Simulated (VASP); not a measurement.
# CaIr2 (Fd-3m) in VASP: notebook, part 2 of 2

VASP 6.6.1. Earlier steps stand in the parts before.

## Step 5: Relaxation of cell and atoms, PBEsol

This run uses another cell than the first one, of 17.88 Å³/atom.

INCAR reads:

```
SYSTEM = CaIr2
ALGO = Normal
EDIFF = 1E-7
EDIFFG = -0.02
ENCUT = 600
GGA = PS
IBRION = 2
ISIF = 3
ISMEAR = 1
LASPH = .True.
LCHARG = .False.
LREAL = .False.
LWAVE = .False.
NELM = 60
NSW = 80
PREC = Accurate
SIGMA = 0.15
```

KPOINTS reads:

```
k-points
0
Gamma
  6 6 6
  0 0 0
```

POSCAR reads:

```
CaIr2
1.0
    0.0000000000      3.7711600000      3.7711600000
    3.7711600000      0.0000000000      3.7711600000
    3.7711600000      3.7711600000      0.0000000000
Ca Ir
2 4
Direct
    0.2500000000      0.2500000000      0.2500000000
    0.0000000000      0.0000000000      0.0000000000
    0.6250000000      0.6250000000      0.6250000000
    0.1250000000      0.6250000000      0.6250000000
    0.6250000000      0.1250000000      0.6250000000
    0.6250000000      0.6250000000      0.1250000000
```

Potentials or basis: VASP PAW PBE potentials, release 64 (Ca_sv, Ir).

Command:

```sh
$ cat potpaw_PBE.64/Ca_sv/POTCAR potpaw_PBE.64/Ir/POTCAR > POTCAR
$ mpirun -np 1 vasp_std > vasp.out
```

OUTCAR:

```text
SYSTEM = CaIr2
   EDIFF = 1E-7
   EDIFFG = -0.02
   ENCUT = 600
   GGA = PS
   IBRION = 2
   ISIF = 3
   ISMEAR = 1
   LASPH = .True.
   LREAL = .False.
   NELM = 60
   NSW = 80
   PREC = Accurate

 ion  position               nearest neighbor table
   1  0.250  0.250  0.250-   4 3.13   5 3.13   6 3.13   3 3.13   4 3.13   5 3.13   3 3.13   6 3.13
                             3 3.13   6 3.13   5 3.13   4 3.13
   2  0.000  0.000  0.000-   3 3.13   6 3.13   3 3.13   6 3.13   3 3.13   4 3.13   5 3.13   4 3.13
                             5 3.13   6 3.13   4 3.13   5 3.13
   3  0.625  0.625  0.625-   4 2.67   5 2.67   6 2.67   6 2.67   5 2.67   4 2.67   2 3.13   1 3.13
                             2 3.13   1 3.13   2 3.13   1 3.13
   4  0.125  0.625  0.625-   3 2.67   6 2.67   5 2.67   3 2.67   5 2.67   6 2.67   2 3.13   1 3.13
                             2 3.13   1 3.13   1 3.13   2 3.13
   5  0.625  0.125  0.625-   3 2.67   6 2.67   3 2.67   4 2.67   6 2.67   4 2.67   2 3.13   1 3.13
                             2 3.13   1 3.13   2 3.13   1 3.13
   6  0.625  0.625  0.125-   3 2.67   3 2.67   4 2.67   5 2.67   5 2.67   4 2.67   1 3.13   2 3.13
                             2 3.13   1 3.13   2 3.13   1 3.13

  LATTYP: Found a face centered cubic cell.
 ALAT       =     7.5423200000

  Lattice vectors:

 A1 = (   0.0000000000,   3.7711600000,   3.7711600000)
 A2 = (   3.7711600000,   0.0000000000,   3.7711600000)
 A3 = (   3.7711600000,   3.7711600000,   0.0000000000)

Analysis of symmetry for initial positions (statically):
=====================================================================
 Subroutine PRICEL returns:
 Original cell was already a primitive cell.

 Routine SETGRP: Setting up the symmetry group for a
 face centered cubic supercell.

 Subroutine GETGRP returns: Found 48 space group operations
 (whereof 24 operations were pure point group operations)
 out of a pool of 48 trial point group operations.

The static configuration has the point symmetry T_d .
 The point group associated with its full space group is O_h .

Analysis of symmetry for dynamics (positions and initial velocities):
=====================================================================
 Subroutine PRICEL returns:
[... 123 lines left out ...]
   EFERMI =   0.00;   METHOD = LEGACY
   ISMEAR =     1;   SIGMA  =   0.15  broadening in eV -4-tet -1-fermi 0-gaus
   EFERMI_NEDOS =   21; number of points for ismear=-14 and -15
   IALGO  =     38    algorithm
   IMIX   =      4    mixing-type and parameters
     AMIX     =   0.40;   BMIX     =  1.00
     AMIX_MAG =   1.60;   BMIX_MAG =  1.00
  volume/ion in A,a.u.               =      17.88       120.64
  Fermi-wavevector in a.u.,A,eV,Ry     =   1.318214  2.491063 23.642679  1.737688
  Thomas-Fermi vector in A             =   2.448200
   LORBIT       =      0    0 simple, 1 ext, 2 COOP (PROOUT), +10 PAW based schemes
   GGA     = PS    functional components
   LHFCALC =     F    Hartree Fock is set to
   AEXX    =    0.0000 exact exchange contribution
   IVDW    =     0    specifies the selected vdW correction
   LEPSILON=     F    determine dielectric tensor
   LRPA    =     F    only Hartree local field effects (RPA)
 conjugate gradient relaxation of ions
 non-spin polarized calculation
 Methfessel and Paxton  Order N= 1 SIGMA  =   0.15
  energy-cutoff  :      600.00
  volume of cell :      107.26
 maximum number of plane-waves:      3603
 NGX is ok and might be reduce to    48
   NGX = 21   NGY = 21   NGZ = 21

--------------------------------------- Ionic step        1  -------------------------------------------

 number of electron      56.0000002 magnetization

 Free energy of the ion-electron system (eV)
  ---------------------------------------------------
  ext. energy  EPLUGINS =         0.00000000
  ---------------------------------------------------
  free energy    TOTEN  =       -46.03879052 eV

  energy without entropy =      -46.03664450  energy(sigma->0) =      -46.03807518

------------------------ aborting loop because EDIFF is reached ----------------------------------------

  FORCE on cell =-STRESS in cart. coord.  units (eV):
  Direction    XX          YY          ZZ          XY          YZ          ZX
  --------------------------------------------------------------------------------------
  -------------------------------------------------------------------------------------
  Total       -2.4362338     -2.4362338     -2.4362338      0.0000000      0.0000000     -0.0000000
  in kB      -36.3893819    -36.3893819    -36.3893819      0.0000000      0.0000000     -0.0000000
  external PRESSURE =     -36.3893819 kB  Pullay stress =       0.0000000 kB
[... 67 lines left out ...]
--------------------------------------- Ionic step        3  -------------------------------------------

 number of electron      56.0000000 magnetization

 Free energy of the ion-electron system (eV)
  ---------------------------------------------------
  ext. energy  EPLUGINS =         0.00000000
  ---------------------------------------------------
  free energy    TOTEN  =       -46.06411990 eV

  energy without entropy =      -46.06187843  energy(sigma->0) =      -46.06337274

 E-fermi :   6.5097     XC(G=0): -12.1729

 val. band max:        6.4738849114   @ k =   0.3333   0.3333   0.0000
 cond. band min:       6.5103051709   @ k =   0.3333   0.1667   0.0000
 fundamental gap:      0.0364202595
 Fermi energy:         6.5096567859

 k-point     1 :       0.0000    0.0000    0.0000
  band No.  band energies     occupation
      1     -32.9244      2.00000
      2     -32.8198      2.00000
      3     -14.2053      2.00000
      4     -14.2053      2.00000
      5     -14.2053      2.00000
      6     -13.9498      2.00000
[... 598 lines left out ...]
  FREE ENERGIE OF THE ION-ELECTRON SYSTEM (eV)
  ---------------------------------------------------
  free  energy   TOTEN  =       -46.0641198988 eV

  energy  without entropy=      -46.0618784262  energy(sigma->0) =      -46.06337274

 reached required accuracy - stopping structural energy minimisation
```

OSZICAR:

```text
N       E                     dE             d eps       ncg     rms          rms(c)
DAV:   1     0.640729580985E+03    0.64073E+03   -0.28689E+04  1056   0.190E+03
DAV:   2     0.603895926759E+01   -0.63469E+03   -0.62336E+03  1056   0.546E+02
DAV:   3    -0.470514258392E+02   -0.53090E+02   -0.51922E+02  1713   0.136E+02
[... 36 lines left out ...]
DAV:   9    -0.460641198377E+02    0.18301E-06   -0.71879E-06  1722   0.148E-02    0.555E-03
DAV:  10    -0.460641201891E+02   -0.35136E-06   -0.24567E-06  1358   0.108E-02    0.164E-03
DAV:  11    -0.460641200462E+02    0.14289E-06   -0.98259E-08   823   0.212E-03    0.773E-04
DAV:  12    -0.460641199263E+02    0.11990E-06   -0.25847E-08   590   0.117E-03    0.216E-04
DAV:  13    -0.460641198988E+02    0.27536E-07   -0.11681E-08   564   0.749E-04
   3 F= -.46064120E+02 E0= -.46063373E+02  d E =-.253294E-01
```

Run time: 11 min. Hardware: 1 thread of Intel Xeon 8259CL, shared host; peak memory 0.38 GiB.

What came out:

```
Free energy                           : -46.0641 eV
Relaxed volume                        : 17.52 Å³/atom
Relaxed cell                          : a = 5.297 Å, b = 5.297 Å, c = 5.297 Å, α = 60.00°, β = 60.00°, γ = 60.00°
Space group after relaxing (to 0.1 Å) : Fd-3m (No. 227)
Energy gained by relaxing             : 4.2 meV/atom
Ionic steps                           : 3
Pressure after relaxing               : 0.0 GPa
Band gap on the k mesh                : zero (bands 28 and 29 overlap by 1.20 eV)
```

Step by step:
| step | energy change (eV) | largest force (eV/Å) | pressure (GPa) | volume (Å³) |
| --- | --- | --- | --- | --- |
| 1 | 0.0000 | 0.0000 | -3.64 | 107.26 |
| 2 | 0.0694 | 0.0000 | 7.89 | 101.08 |
| 3 | -0.0253 | 0.0000 | -0.04 | 105.10 |

Final structure:
```yaml
crystal:
  lattice:
    - [0.00000, 3.74567, 3.74567]
    - [3.74567, 0.00000, 3.74567]
    - [3.74567, 3.74567, 0.00000]
  atoms:
    - { symbol: Ca, position: [0.25000, 0.25000, 0.25000] }
    - { symbol: Ca, position: [0.00000, 0.00000, 0.00000] }
    - { symbol: Ir, position: [0.62500, 0.62500, 0.62500] }
    - { symbol: Ir, position: [0.12500, 0.62500, 0.62500] }
    - { symbol: Ir, position: [0.62500, 0.12500, 0.62500] }
    - { symbol: Ir, position: [0.62500, 0.62500, 0.12500] }
```

Levels at points of the mesh, in eV from the Fermi level:
```csv
k point,band 25,band 26,band 27,band 28,band 29,band 30,band 31,band 32
"(0.00, 0.00, 0.00)",-0.16,-0.16,1.03,1.03,1.03,1.13,1.13,1.35
"(0.50, 0.00, 0.00)",-0.43,-0.43,-0.36,0.01,0.01,1.87,2.48,2.48
"(0.50, 0.50, 0.00)",-1.86,-1.86,-0.33,-0.33,-0.17,-0.17,1.76,1.76
```

Caveat: the PAW data sets were made with another functional, which shifts forces and pressure a little; spin-orbit coupling is left out, which moves the levels of the heavy elements.

## Step 6: Relaxation of cell and atoms, r2SCAN+rVV10

This run uses another cell than the first one, of 17.88 Å³/atom.

POSCAR is that of step 5.

INCAR.step1 reads:

```
PREC = Accurate
ENCUT = 600
ISMEAR = 1
SIGMA = 0.15
LREAL = False
LASPH = True
NELM = 80
GGA = PE
ALGO = Normal
EDIFF = 1E-4
LWAVE = True
LCHARG = False
```

INCAR.step2 reads:

```
PREC = Accurate
ENCUT = 600
EDIFF = 1E-7
ISMEAR = 1
SIGMA = 0.15
LREAL = False
LASPH = True
NELM = 80
ALGO = Normal
ISIF = 3
LWAVE = False
LCHARG = False
METAGGA = R2SCAN
LMIXTAU = True
LUSE_VDW = True
IVDW_NL = 2
BPARAM = 11.95
CPARAM = 0.0093
IBRION = 2
NSW = 80
EDIFFG = -0.02
ISTART = 1
```

KPOINTS reads:

```
Automatic mesh
0
Gamma
  6 6 6
```

Potentials or basis: VASP PAW PBE potentials, release 64 (Ca_sv, Ir).

Command:

```sh
$ cat potpaw_PBE.64/Ca_sv/POTCAR potpaw_PBE.64/Ir/POTCAR > POTCAR
$ cp INCAR.step1 INCAR
$ mpirun -np 1 vasp_std > vasp.out
$ cp INCAR.step2 INCAR
$ mpirun -np 1 vasp_std > vasp.out
```

OUTCAR:

```text
PREC = Accurate
   ENCUT = 600
   EDIFF = 1E-7
   ISMEAR = 1
   LREAL = False
   LASPH = True
   NELM = 80
   ISIF = 3
   METAGGA = R2SCAN
   IVDW_NL = 2
   BPARAM = 11.95
   IBRION = 2
   NSW = 80
   EDIFFG = -0.02
   ISTART = 1

 ion  position               nearest neighbor table
   1  0.250  0.250  0.250-   4 3.13   5 3.13   6 3.13   3 3.13   4 3.13   5 3.13   3 3.13   6 3.13
                             3 3.13   6 3.13   5 3.13   4 3.13
   2  0.000  0.000  0.000-   3 3.13   6 3.13   3 3.13   6 3.13   3 3.13   4 3.13   5 3.13   4 3.13
                             5 3.13   6 3.13   4 3.13   5 3.13
   3  0.625  0.625  0.625-   4 2.67   5 2.67   6 2.67   6 2.67   5 2.67   4 2.67   2 3.13   1 3.13
                             2 3.13   1 3.13   2 3.13   1 3.13
   4  0.125  0.625  0.625-   3 2.67   6 2.67   5 2.67   3 2.67   5 2.67   6 2.67   2 3.13   1 3.13
                             2 3.13   1 3.13   1 3.13   2 3.13
[... 201 lines left out ...]
  Total       -0.9361858     -0.9361858     -0.9361858      0.0000000      0.0000000      0.0000000
  in kB      -13.9835601    -13.9835601    -13.9835601      0.0000000      0.0000000      0.0000000
  external PRESSURE =     -13.9835601 kB  Pullay stress =       0.0000000 kB
[... 67 lines left out ...]
--------------------------------------- Ionic step        3  -------------------------------------------

 number of electron      56.0000002 magnetization

 Free energy of the ion-electron system (eV)
  ---------------------------------------------------
  ext. energy  EPLUGINS =         0.00000000
  ---------------------------------------------------
  free energy    TOTEN  =      -225.54444762 eV

  energy without entropy =     -225.54172838  energy(sigma->0) =     -225.54354121

 E-fermi :   6.4476     XC(G=0): -12.9094

 val. band max:        6.4444020320   @ k =   0.3333   0.1667   0.0000
 cond. band min:       6.5205701036   @ k =   0.5000   0.3333   0.1667
 fundamental gap:      0.0761680716
 Fermi energy:         6.4475539048

 k-point     1 :       0.0000    0.0000    0.0000
  band No.  band energies     occupation
      1     -35.0779      2.00000
      2     -34.9846      2.00000
      3     -15.3830      2.00000
      4     -15.3830      2.00000
      5     -15.3830      2.00000
      6     -15.1498      2.00000
[... 598 lines left out ...]
  FREE ENERGIE OF THE ION-ELECTRON SYSTEM (eV)
  ---------------------------------------------------
  free  energy   TOTEN  =      -225.5444476232 eV

  energy  without entropy=     -225.5417283803  energy(sigma->0) =     -225.54354121

 reached required accuracy - stopping structural energy minimisation
```

OUTCAR.step1:

```text
PREC = Accurate
   ENCUT = 600
   ISMEAR = 1
   LREAL = False
   LASPH = True
[... 809 lines left out ...]
      4.71395      4.71395      4.71395         0.000000     -0.000000      0.000000
      4.71395      2.82837      2.82837         0.000000     -0.000000      0.000000
      2.82837      4.71395      2.82837         0.000000     -0.000000     -0.000000
      2.82837      2.82837      4.71395         0.000000     -0.000000      0.000000
 -----------------------------------------------------------------------------------
    total drift:                                0.000000      0.000000     -0.000000

  FREE ENERGIE OF THE ION-ELECTRON SYSTEM (eV)
  ---------------------------------------------------
  free  energy   TOTEN  =       -41.9863419792 eV

  energy  without entropy=      -41.9842171246  energy(sigma->0) =      -41.98563369
```

OSZICAR.step1:

```text
N       E                     dE             d eps       ncg     rms          rms(c)
DAV:   1     0.645781198872E+03    0.64578E+03   -0.28737E+04  1056   0.191E+03
DAV:   2     0.103722490410E+02   -0.63541E+03   -0.62400E+03  1056   0.547E+02
DAV:   3    -0.425834633063E+02   -0.52956E+02   -0.51789E+02  1720   0.136E+02
DAV:   4    -0.460251937709E+02   -0.34417E+01   -0.33891E+01  1672   0.320E+01
DAV:   5    -0.461197428756E+02   -0.94549E-01   -0.94423E-01  1647   0.434E+00    0.235E+01
DAV:   6    -0.426272646322E+02    0.34925E+01   -0.41883E+01  1557   0.368E+01    0.758E+00
DAV:   7    -0.421078416921E+02    0.51942E+00   -0.29040E+00  1426   0.116E+01    0.465E+00
DAV:   8    -0.420116810948E+02    0.96161E-01   -0.74180E-01  1562   0.477E+00    0.118E+00
DAV:   9    -0.419862872058E+02    0.25394E-01   -0.23646E-01  1663   0.314E+00    0.246E-01
DAV:  10    -0.419863008719E+02   -0.13666E-04   -0.60417E-03  1472   0.539E-01    0.144E-01
DAV:  11    -0.419863450178E+02   -0.44146E-04   -0.14757E-03  1476   0.279E-01    0.267E-02
DAV:  12    -0.419863419792E+02    0.30386E-05   -0.11232E-04   685   0.785E-02
   1 F= -.41986342E+02 E0= -.41985634E+02  d E =-.212485E-02
```

It took 46 min on 1 thread of Intel Xeon 8259CL, shared host; peak memory 0.78 GiB.

What came out:

```
Free energy                           : -225.5444 eV
Relaxed volume                        : 17.74 Å³/atom
Relaxed cell                          : a = 5.320 Å, b = 5.320 Å, c = 5.320 Å, α = 60.00°, β = 60.00°, γ = 60.00°
Space group after relaxing (to 0.1 Å) : Fd-3m (No. 227)
Energy gained by relaxing             : 0.6 meV/atom
Ionic steps                           : 3
Pressure after relaxing               : 0.0 GPa
Band gap on the k mesh                : zero (bands 28 and 29 overlap by 1.25 eV)
```

The path:
| step | energy change (eV) | largest force (eV/Å) | pressure (GPa) | volume (Å³) |
| --- | --- | --- | --- | --- |
| 1 | 0.0000 | 0.0000 | -1.40 | 107.26 |
| 2 | 0.0104 | 0.0000 | 2.91 | 104.86 |
| 3 | -0.0037 | 0.0000 | 0.01 | 106.44 |

Final structure:
```cif
data_structure
_symmetry_space_group_name_H-M 'P 1'
_symmetry_Int_Tables_number 1
_cell_length_a 5.3196
_cell_length_b 5.3196
_cell_length_c 5.3196
_cell_angle_alpha 60.000
_cell_angle_beta 60.000
_cell_angle_gamma 60.000
_cell_volume 106.44
loop_
_atom_site_label
_atom_site_type_symbol
_atom_site_fract_x
_atom_site_fract_y
_atom_site_fract_z
_atom_site_occupancy
Ca1 Ca 0.25000 0.25000 0.25000 1
Ca2 Ca 0.00000 0.00000 0.00000 1
Ir1 Ir 0.62500 0.62500 0.62500 1
Ir2 Ir 0.12500 0.62500 0.62500 1
Ir3 Ir 0.62500 0.12500 0.62500 1
Ir4 Ir 0.62500 0.62500 0.12500 1
```

Caveat: the PAW data sets were made with another functional, which shifts forces and pressure a little; spin-orbit coupling is left out, which moves the levels of the heavy elements.

## Step 7: The runs side by side

| task | level | cell | cutoff (eV) | gap on the mesh (eV) | pressure (GPa) | relaxed volume (Å³/atom) |
| --- | --- | --- | --- | --- | --- | --- |
| single point | PBEsol | a = 5.292 Å, angles 60.0°, 6 atoms | 520 | none | 0.5 | - |
| single point | r2SCAN+rVV10 | a = 5.303 Å, angles 60.0°, 6 atoms | 520 | none | 1.7 | - |
| single point | r2SCAN | a = 5.322 Å, angles 60.0°, 6 atoms | 520 | none | 1.1 | - |
| relaxation of cell and atoms | PBEsol | relaxed from a = 5.333 Å, angles 60.0°, 6 atoms | 600 | none | 0.0 | 17.52 |
| relaxation of cell and atoms | r2SCAN+rVV10 | relaxed from a = 5.333 Å, angles 60.0°, 6 atoms | 600 | none | 0.0 | 17.74 |

Alike in all rows: potentials or basis VASP PAW PBE potentials, release 64 (Ca_sv, Ir); no spin polarisation; k mesh 6 × 6 × 6; smearing methfessel-paxton 0.15 eV.

Caveats: the PAW data sets were made with another functional, which shifts forces and pressure a little; spin-orbit coupling is left out, which moves the levels of the heavy elements.

Total energies depend on the potentials used, so only differences within one code and one set of settings carry meaning.
